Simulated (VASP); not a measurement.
# Be5Au (F-43m) in VASP: a series of runs

Runs on Be5Au. Level: r2SCAN. Tasks: single point, relaxation of cell and atoms.

Program: VASP 6.6.1. These are calculated values, not measurements. Logs are shortened: lines on timing, memory, paths and dates and some standing lists are left out, and cuts for length are marked.

### Step 1. The cell of the first run

The structure is cubic, space group F-43m (No. 216). Conventional cell: a = 6.127 Å, b = 6.127 Å, c = 6.127 Å, α = 90.00°, β = 90.00°, γ = 90.00°. Be (site symmetry 3m) has 9 Be at 2.16 to 2.54 Å and 3 Au at 2.54 Å within 2.9 Å. Be (site symmetry -43m) has 12 Be at 2.54 Å and 4 Au at 2.65 Å within 3.4 Å. Within 3.4 Å of Au (site symmetry -43m) lie 16 Be at 2.54 to 2.65 Å.

### Step 2. Single point, r2SCAN

POSCAR

```
Be5Au
1.0
    0.0000000000      3.0637309733      3.0637309733
    3.0637309733      0.0000000000      3.0637309733
    3.0637309733      3.0637309733      0.0000000000
Be Au
5 1
Direct
    0.3752582803      0.8742251591      0.3752582803
    0.3752582803      0.3752582803      0.8742251591
    0.3752582803      0.3752582803      0.3752582803
    0.8742251591      0.3752582803      0.3752582803
    0.7500000000      0.7500000000      0.7500000000
    0.0000000000      0.0000000000      0.0000000000
```

INCAR.step1

```
SYSTEM = Be5Au
PREC = Accurate
ENCUT = 520
ISMEAR = 0
SIGMA = 0.1
LREAL = .False.
LASPH = .True.
NELM = 80
NBANDS = 20
GGA = PE
ALGO = Normal
EDIFF = 1E-4
LWAVE = .True.
LCHARG = .False.
```

INCAR.step2

```
SYSTEM = Be5Au
PREC = Accurate
ENCUT = 520
EDIFF = 1E-6
ISMEAR = 0
SIGMA = 0.1
LREAL = .False.
LASPH = .True.
NELM = 80
ALGO = Normal
ISIF = 2
LWAVE = .False.
LCHARG = .False.
METAGGA = R2SCAN
LMIXTAU = .True.
NBANDS = 20
ISTART = 1
```

KPOINTS

```
regular mesh
0
Gamma
  10 10 10
  0 0 0
```

Potentials or basis: VASP PAW PBE potentials, release 64 (Be, Au).

Started as:

```
cat potpaw_PBE.64/Be/POTCAR potpaw_PBE.64/Au/POTCAR > POTCAR
cp INCAR.step1 INCAR
mpirun -np 1 vasp_std > vasp.out
cp INCAR.step2 INCAR
mpirun -np 1 vasp_std > vasp.out
```

OUTCAR:

```text
SYSTEM = Be5Au
   PREC = Accurate
   ENCUT = 520
   EDIFF = 1E-6
   ISMEAR = 0
   LREAL = .False.
   LASPH = .True.
   NELM = 80
   ISIF = 2
   METAGGA = R2SCAN
   ISTART = 1

 ion  position               nearest neighbor table
   1  0.375  0.874  0.375-   2 2.16   3 2.16   4 2.16   2 2.17   3 2.17   4 2.17   6 2.54   6 2.54
                             6 2.54
   2  0.375  0.375  0.874-   1 2.16   3 2.16   4 2.16   3 2.17   1 2.17   4 2.17   6 2.54   6 2.54
                             6 2.54
   3  0.375  0.375  0.375-   1 2.16   2 2.16   4 2.16   2 2.17   1 2.17   4 2.17   6 2.54   6 2.54
                             6 2.54
   4  0.874  0.375  0.375-   1 2.16   2 2.16   3 2.16   3 2.17   2 2.17   1 2.17   6 2.54   6 2.54
                             6 2.54
   5  0.750  0.750  0.750-   6 2.65   6 2.65   6 2.65   6 2.65
   6  0.000  0.000  0.000-   1 2.54   4 2.54   2 2.54   2 2.54   1 2.54   4 2.54   3 2.54   3 2.54
                             3 2.54   1 2.54   2 2.54   4 2.54   5 2.65   5 2.65   5 2.65   5 2.65

  LATTYP: Found a face centered cubic cell.
 ALAT       =     6.1274619466

  Lattice vectors:

 A1 = (   0.0000000000,   3.0637309733,   3.0637309733)
 A2 = (   3.0637309733,   0.0000000000,   3.0637309733)
 A3 = (   3.0637309733,   3.0637309733,   0.0000000000)

Analysis of symmetry for initial positions (statically):
=====================================================================
 Subroutine PRICEL returns:
 Original cell was already a primitive cell.

 Routine SETGRP: Setting up the symmetry group for a
 face centered cubic supercell.

 Subroutine GETGRP returns: Found 24 space group operations
 (whereof 24 operations were pure point group operations)
 out of a pool of 48 trial point group operations.

The static configuration has the point symmetry T_d .

Analysis of symmetry for dynamics (positions and initial velocities):
=====================================================================
 Subroutine PRICEL returns:
 Original cell was already a primitive cell.

 Routine SETGRP: Setting up the symmetry group for a
 face centered cubic supercell.

 Subroutine GETGRP returns: Found 24 space group operations
 (whereof 24 operations were pure point group operations)
 out of a pool of 48 trial point group operations.

The dynamic configuration has the point symmetry T_d .

 Subroutine INISYM returns: Found 24 space group operations
 (whereof 24 operations are pure point group operations),
 and found     1 'primitive' translations

----------------------------------------------------------------------------------------

                                     Primitive cell

  volume of cell :      57.5151

  direct lattice vectors                    reciprocal lattice vectors
     0.000000000  3.063730973  3.063730973    -0.163199708  0.163199708  0.163199708
     3.063730973  0.000000000  3.063730973     0.163199708 -0.163199708  0.163199708
     3.063730973  3.063730973  0.000000000     0.163199708  0.163199708 -0.163199708

  length of vectors
     4.332769894  4.332769894  4.332769894     0.282670186  0.282670186  0.282670186

  position of ions in fractional coordinates (direct lattice)
     0.375258280  0.874225159  0.375258280
     0.375258280  0.375258280  0.874225159
     0.375258280  0.375258280  0.375258280
     0.874225159  0.375258280  0.375258280
     0.750000000  0.750000000  0.750000000
     0.000000000  0.000000000  0.000000000

  ion indices of the primitive-cell ions
   primitive index   ion index
                 1           1
                 2           2
                 3           3
                 4           4
                 5           5
                 6           6

----------------------------------------------------------------------------------------

 KPOINTS: regular mesh

Automatic generation of k-mesh.
 Grid dimensions read from file:
 generate k-points for:   10   10   10

 Generating k-lattice:

  Cartesian coordinates                     Fractional coordinates (reciprocal lattice)
    -0.016319971  0.016319971  0.016319971     0.100000000  0.000000000  0.000000000
     0.016319971 -0.016319971  0.016319971     0.000000000  0.100000000  0.000000000
     0.016319971  0.016319971 -0.016319971     0.000000000  0.000000000  0.100000000

  Length of vectors
     0.028267019  0.028267019  0.028267019

  Shift w.r.t. Gamma in fractional coordinates (k-lattice)
     0.000000000  0.000000000  0.000000000

 Subroutine IBZKPT returns following result:
 ===========================================

 Found     47 irreducible k-points:

 Following reciprocal coordinates:
            Coordinates               Weight
  0.000000  0.000000  0.000000      1.000000
  0.100000  0.000000  0.000000      8.000000
  0.200000  0.000000  0.000000      8.000000
  0.300000  0.000000  0.000000      8.000000
  0.400000  0.000000  0.000000      8.000000
  0.500000  0.000000  0.000000      4.000000
[... 16 lines left out ...]
  0.300000  0.300000  0.000000      6.000000
  0.400000  0.300000  0.000000     24.000000
 [... further k-points ...]
   k-points           NKPTS =     47   k-points in BZ     NKDIM =     47   number of bands    NBANDS=     20
   number of dos      NEDOS =    301   number of ions     NIONS =      6
   total plane-waves  NPLWV =  32768
   dimension x,y,z NGX =    32 NGY =   32 NGZ =   32
   dimension x,y,z NGXF=    64 NGYF=   64 NGZF=   64
   ions per type =               5   1
   NGX,Y,Z   is equivalent  to a cutoff of  12.28, 12.28, 12.28 a.u.
   NGXF,Y,Z  is equivalent  to a cutoff of  24.56, 24.56, 24.56 a.u.
 SYSTEM =  Be5Au
   PREC   = accura    normal or accurate (medium, high low for compatibility)
   ISTART =      1    job   : 0-new  1-cont  2-samecut
   ICHARG =      0    charge: 1-file 2-atom 10-const
   ISPIN  =      1    spin polarized calculation?
   LNONCOLLINEAR =      F non collinear calculations
   LSORBIT =      F    spin-orbit coupling
   LASPH  =      T    aspherical Exc in radial PAW
   ENCUT  =  520.0 eV  38.22 Ry    6.18 a.u.   8.06  8.06  8.06*2*pi/ulx,y,z
   NELM   =     80;   NELMIN=  2; NELMDL=  0     # of ELM steps
   EDIFF  = 0.1E-05   stopping-criterion for ELM
   LREAL  =      F    real-space projection
   EDIFFG = 0.1E-04   stopping-criterion for IOM
   NSW    =      0    number of steps for IOM
   IBRION =     -1    ionic relax: 0-MD 1-quasi-New 2-CG
   NFREE  =      0    steps in history (QN), initial steepest desc. (CG)
   ISIF   =      2    stress and relaxation
   ISYM   =      2    0-nonsym 1-usesym 2-fastsym
   POTIM  = 0.5000    time-step for ionic-motion
   TEBEG  =    0.0;   TEEND  =   0.0 temperature during run
   PSTRESS=    0.0 pullay stress
   NELECT =      21.0000    total number of electrons
   NUPDOWN=      -1.0000    fix difference up-down
   EMIN   =  10.00;   EMAX   =-10.00  energy-range for DOS
   EFERMI =   0.00;   METHOD = LEGACY
   ISMEAR =     0;   SIGMA  =   0.10  broadening in eV -4-tet -1-fermi 0-gaus
   EFERMI_NEDOS =   21; number of points for ismear=-14 and -15
   IALGO  =     38    algorithm
   IMIX   =      4    mixing-type and parameters
     AMIX     =   0.40;   BMIX     =  1.00
     AMIX_MAG =   1.60;   BMIX_MAG =  1.00
  volume/ion in A,a.u.               =       9.59        64.69
  Fermi-wavevector in a.u.,A,eV,Ry     =   1.170094  2.211156 18.627998  1.369119
  Thomas-Fermi vector in A             =   2.306557
   LORBIT       =      0    0 simple, 1 ext, 2 COOP (PROOUT), +10 PAW based schemes
   METAGGA = R2SCAN    functional components
   LHFCALC =     F    Hartree Fock is set to
   AEXX    =    0.0000 exact exchange contribution
   IVDW    =     0    specifies the selected vdW correction
   LEPSILON=     F    determine dielectric tensor
   LRPA    =     F    only Hartree local field effects (RPA)
 non-spin polarized calculation
 Gauss-broadening in eV      SIGMA  =   0.10
  energy-cutoff  :      520.00
  volume of cell :       57.52
 maximum number of plane-waves:      1572
   NGX = 17   NGY = 17   NGZ = 17

 number of electron      20.9999999 magnetization

 Free energy of the ion-electron system (eV)
  ---------------------------------------------------
  ext. energy  EPLUGINS =         0.00000000
  ---------------------------------------------------
  free energy    TOTEN  =       -72.84633575 eV

  energy without entropy =      -72.84079210  energy(sigma->0) =      -72.84356393

 E-fermi :   8.5275     XC(G=0): -12.0479

 val. band max:        8.5132929462   @ k =   0.2000   0.1000   0.0000
 cond. band min:       8.6209679218   @ k =  -0.2000   0.3000   0.1000
 fundamental gap:      0.1076749755
 Fermi energy:         8.5274652632

 k-point     1 :       0.0000    0.0000    0.0000
  band No.  band energies     occupation
      1      -4.0034      2.00000
      2       0.7546      2.00000
      3       0.7546      2.00000
      4       0.7546      2.00000
      5       1.2553      2.00000
      6       1.2553      2.00000
[... 12 lines left out ...]
     19      13.3875      0.00000
     20      14.9616      0.00000

 k-point     2 :       0.1000    0.0000    0.0000
  band No.  band energies     occupation
      1      -3.8897      2.00000
      2       0.6884      2.00000
      3       0.7838      2.00000
      4       0.7838      2.00000
      5       1.2606      2.00000
      6       1.2606      2.00000
[... 12 lines left out ...]
     19      14.0910      0.00000
     20      15.6669      0.00000
[... 465 lines left out ...]
      3       0.5864      2.00000
      4       1.3009      2.00000
      5       1.3009      2.00000
      6       1.5333      2.00000
[... 12 lines left out ...]
     19      16.3949      0.00000
     20      17.7549      0.00000

 k-point    24 :       0.4000    0.3000    0.0000
  band No.  band energies     occupation
      1      -2.1782      2.00000
      2       0.1126      2.00000
      3       0.3924      2.00000
      4       1.3575      2.00000
      5       1.5375      2.00000
      6       1.6829      2.00000
[... 12 lines left out ...]
     19      16.9264      0.00000
     20      17.2733      0.00000

 [... further k-points ...]

------------------------ aborting loop because EDIFF is reached ----------------------------------------

  FORCE on cell =-STRESS in cart. coord.  units (eV):
  Direction    XX          YY          ZZ          XY          YZ          ZX
  --------------------------------------------------------------------------------------
  -------------------------------------------------------------------------------------
  Total       -0.7044780     -0.7044780     -0.7044780      0.0000000      0.0000000      0.0000000
  in kB      -19.6243881    -19.6243881    -19.6243881      0.0000000      0.0000000      0.0000000
  external PRESSURE =     -19.6243881 kB  Pullay stress =       0.0000000 kB

 VOLUME and BASIS-vectors are now :
 -----------------------------------------------------------------------------
  energy-cutoff  :      520.00
  volume of cell :       57.52
      direct lattice vectors                 reciprocal lattice vectors
     0.000000000  3.063730973  3.063730973    -0.163199708  0.163199708  0.163199708
     3.063730973  0.000000000  3.063730973     0.163199708 -0.163199708  0.163199708
     3.063730973  3.063730973  0.000000000     0.163199708  0.163199708 -0.163199708

 POSITION                                       TOTAL-FORCE (eV/Angst)
 -----------------------------------------------------------------------------------
      3.82808      2.29938      3.82808        -0.001165      0.001165     -0.001165
      3.82808      3.82808      2.29938        -0.001165     -0.001165      0.001165
      2.29938      2.29938      2.29938         0.001165      0.001165      0.001165
      2.29938      3.82808      3.82808         0.001165     -0.001165     -0.001165
      4.59560      4.59560      4.59560        -0.000000     -0.000000     -0.000000
      0.00000      0.00000      0.00000        -0.000000     -0.000000     -0.000000
 -----------------------------------------------------------------------------------
    total drift:                               -0.000000     -0.000000     -0.000000

  FREE ENERGIE OF THE ION-ELECTRON SYSTEM (eV)
  ---------------------------------------------------
  free  energy   TOTEN  =       -72.8463357547 eV

  energy  without entropy=      -72.8407921016  energy(sigma->0) =      -72.84356393
```

It took 54 s on 1 thread of Intel Xeon 6975P-C (Granite Rapids), shared host; peak memory 0.21 GiB.

Results:

- Free energy: -72.8463 eV
- Pressure: -2.0 GPa
- Band gap on the k mesh: zero (an odd number of electrons rules out a gap without spin polarisation)

Forces on the atoms (eV/Å):
```
Be  -0.001  0.001 -0.001
Be  -0.001 -0.001  0.001
Be   0.001  0.001  0.001
Be   0.001 -0.001 -0.001
Be   0.000  0.000  0.000
Au   0.000  0.000  0.000
```

Levels at points of the mesh, in eV from the Fermi level:
```
           k point  band 8  band 9  band 10  band 11  band 12  band 13
(0.00, 0.00, 0.00)   -1.52   -1.52    -1.52     1.49     1.81     1.81
(0.50, 0.00, 0.00)   -4.01   -2.81    -2.81     0.76     0.76     1.76
(0.50, 0.50, 0.00)   -5.18   -5.18    -3.75    -1.76     4.58     5.42
```

Caveat: the PAW data sets were made with another functional, which shifts forces and pressure a little; spin-orbit coupling is left out, which moves the levels of the heavy elements.

[end of part 1 of 2]
